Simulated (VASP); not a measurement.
# NaTiO2 (R-3m) in VASP: notebook, part 2 of 2

VASP 6.6.1.

### 3 Single point, PBEsol

This run uses another cell than the first one, of 9.82 Å³/atom.

Input file INCAR:

```
SYSTEM = NaTiO2
  PREC = Accurate
  ENCUT = 520
  EDIFF = 1E-6
  ISMEAR = -1
  SIGMA = 0.1
  LREAL = .False.
  LASPH = .True.
  NELM = 100
  ALGO = Normal
  ISIF = 2
  LWAVE = .False.
  LCHARG = .False.
  GGA = PS
  NBANDS = 24
```

Input file KPOINTS:

```
Automatic mesh
0
Gamma
  10 10 10
  0 0 0
```

Input file POSCAR:

```
NaTiO2
1.0
    1.4679432952      0.8475177300      5.2605464311
   -1.4679432952      0.8475177300      5.2605464311
    0.0000000000     -1.6950354600      5.2605464311
Na Ti O
1 1 2
Direct
    0.0000000000      0.0000000000      0.0000000000
    0.5000000000      0.5000000000      0.5000000000
    0.7638040000      0.7638040000      0.7638040000
    0.2361960000      0.2361960000      0.2361960000
```

Potentials or basis: VASP PAW PBE potentials, release 64 (Na_pv, Ti_sv, O).

The run is started by

```bash
$ cat potpaw_PBE.64/Na_pv/POTCAR potpaw_PBE.64/Ti_sv/POTCAR potpaw_PBE.64/O/POTCAR > POTCAR
$ mpirun -np 1 vasp_std > vasp.out
```

OUTCAR:

```text
SYSTEM = NaTiO2
   PREC = Accurate
   ENCUT = 520
   EDIFF = 1E-6
   ISMEAR = -1
   LREAL = .False.
   LASPH = .True.
   NELM = 100
   ISIF = 2
   GGA = PS

 ion  position               nearest neighbor table
   1  0.000  0.000  0.000-   3 2.29   3 2.29   4 2.29   4 2.29   3 2.29   4 2.29
   2  0.500  0.500  0.500-   4 2.02   4 2.02   3 2.02   3 2.02   4 2.02   3 2.02
   3  0.764  0.764  0.764-   2 2.02   2 2.02   2 2.02   1 2.29   1 2.29   1 2.29
   4  0.236  0.236  0.236-   2 2.02   2 2.02   2 2.02   1 2.29   1 2.29   1 2.29

[... 849 lines left out ...]
  --------------------------------------------------------------------------------------
  -------------------------------------------------------------------------------------
  Total        2.2261676      2.2261690      3.8063709      0.0000000      0.0000000      0.0000000
  in kB       90.8297780     90.8298366    155.3035954      0.0000000      0.0000000      0.0000000
  external PRESSURE =     112.3210700 kB  Pullay stress =       0.0000000 kB

 VOLUME and BASIS-vectors are now :
 -----------------------------------------------------------------------------
  energy-cutoff  :      520.00
  volume of cell :       39.27
      direct lattice vectors                 reciprocal lattice vectors
     1.467943295  0.847517730  5.260546431     0.340612612  0.196652720  0.063364774
    -1.467943295  0.847517730  5.260546431    -0.340612612  0.196652720  0.063364774
     0.000000000 -1.695035460  5.260546431     0.000000000 -0.393305440  0.063364774

 POSITION                                       TOTAL-FORCE (eV/Angst)
 -----------------------------------------------------------------------------------
      0.00000      0.00000      0.00000         0.000000      0.000000     -0.000000
      0.00000      0.00000      7.89082        -0.000000      0.000000     -0.000000
      0.00000      0.00000     12.05408        -0.000000      0.000000     -0.748305
      0.00000      0.00000      3.72756        -0.000000     -0.000000      0.748305
 -----------------------------------------------------------------------------------
    total drift:                                0.000000      0.000000      0.000000

  FREE ENERGIE OF THE ION-ELECTRON SYSTEM (eV)
  ---------------------------------------------------
  free  energy   TOTEN  =       -30.1842689934 eV

  energy  without entropy=      -30.1179644738  energy(sigma->0) =      -30.15111673
```

OSZICAR:

```text
N       E                     dE             d eps       ncg     rms          rms(c)
DAV:   1     0.356076103761E+03    0.35608E+03   -0.15696E+04  5848   0.164E+03
DAV:   2     0.135704812071E+01   -0.35472E+03   -0.32957E+03  5968   0.472E+02
DAV:   3    -0.346029039169E+02   -0.35960E+02   -0.35382E+02  8656   0.143E+02
DAV:   4    -0.363525101683E+02   -0.17496E+01   -0.17450E+01  7400   0.260E+01
DAV:   5    -0.363976137252E+02   -0.45104E-01   -0.45101E-01  7440   0.347E+00    0.197E+01
DAV:   6    -0.303927396891E+02    0.60049E+01   -0.20196E+01  6264   0.632E+01    0.668E+00
DAV:   7    -0.302434696028E+02    0.14927E+00   -0.30669E+00  6008   0.183E+01    0.613E+00
DAV:   8    -0.301852270824E+02    0.58243E-01   -0.29172E-01  6560   0.604E+00    0.165E+00
DAV:   9    -0.301950230891E+02   -0.97960E-02   -0.78305E-02  8064   0.237E+00    0.128E+00
DAV:  10    -0.301853577589E+02    0.96653E-02   -0.42506E-02  6344   0.288E+00    0.272E-01
DAV:  11    -0.301843753709E+02    0.98239E-03   -0.37405E-03  6496   0.742E-01    0.110E-01
DAV:  12    -0.301843430158E+02    0.32355E-04   -0.11315E-03  6040   0.374E-01    0.114E-01
DAV:  13    -0.301842759826E+02    0.67033E-04   -0.17561E-04  6648   0.134E-01    0.319E-02
DAV:  14    -0.301842688146E+02    0.71680E-05   -0.32490E-05  6920   0.562E-02    0.264E-03
DAV:  15    -0.301842689934E+02   -0.17880E-06   -0.16281E-06  5208   0.107E-02
   1 F= -.30184269E+02 E0= -.30151117E+02  d E =-.663045E-01
```

stdout:

```text
POSCAR found type information on POSCAR NaTiO
 POSCAR found :  3 types and       4 ions
 scaLAPACK will be used
 -----------------------------------------------------------------------------
|                                                                             |
|                                                                             |
|     You enforced a specific xc type in the INCAR file but a different       |
|     I HOPE YOU KNOW WHAT YOU ARE DOING!                                     |
|                                                                             |
 -----------------------------------------------------------------------------

 LDA part: xc-table for (Slater+PW92), standard interpolation
 POSCAR, INCAR and KPOINTS ok, starting setup
 FFT: planning ... GRIDC
 FFT: planning ... GRID_SOFT
 FFT: planning ... GRID
 WAVECAR not read
 entering main loop
```

It took 2.6 min on 1 thread of Intel Xeon Platinum 8559C (Emerald Rapids), shared host; peak memory 0.3 GiB.

What came out:

```yaml
Free_energy: -30.1843 eV
Pressure: 11.2 GPa
Largest_force: 0.748 eV/Å
Band_gap_on_the_k_mesh: zero (an odd number of electrons rules out a gap without spin polarisation)
```

Forces on the atoms (eV/Å):
```
Na   0.000  0.000  0.000
Ti   0.000  0.000  0.000
O    0.000  0.000 -0.748
O    0.000  0.000  0.748
```

Stress tensor (GPa, compression positive):
```
 9.08  0.00  0.00
 0.00  9.08  0.00
 0.00  0.00 15.53
```

Caveat: the cell stands under pressure; the PAW data sets were made with another functional, which shifts forces and pressure a little; an odd number of electrons without spin polarisation forces a metal; a magnetic or distorted state may lie lower; semilocal functionals often make such compounds metallic where correlation or magnetic order opens a gap, which also shifts bond lengths.
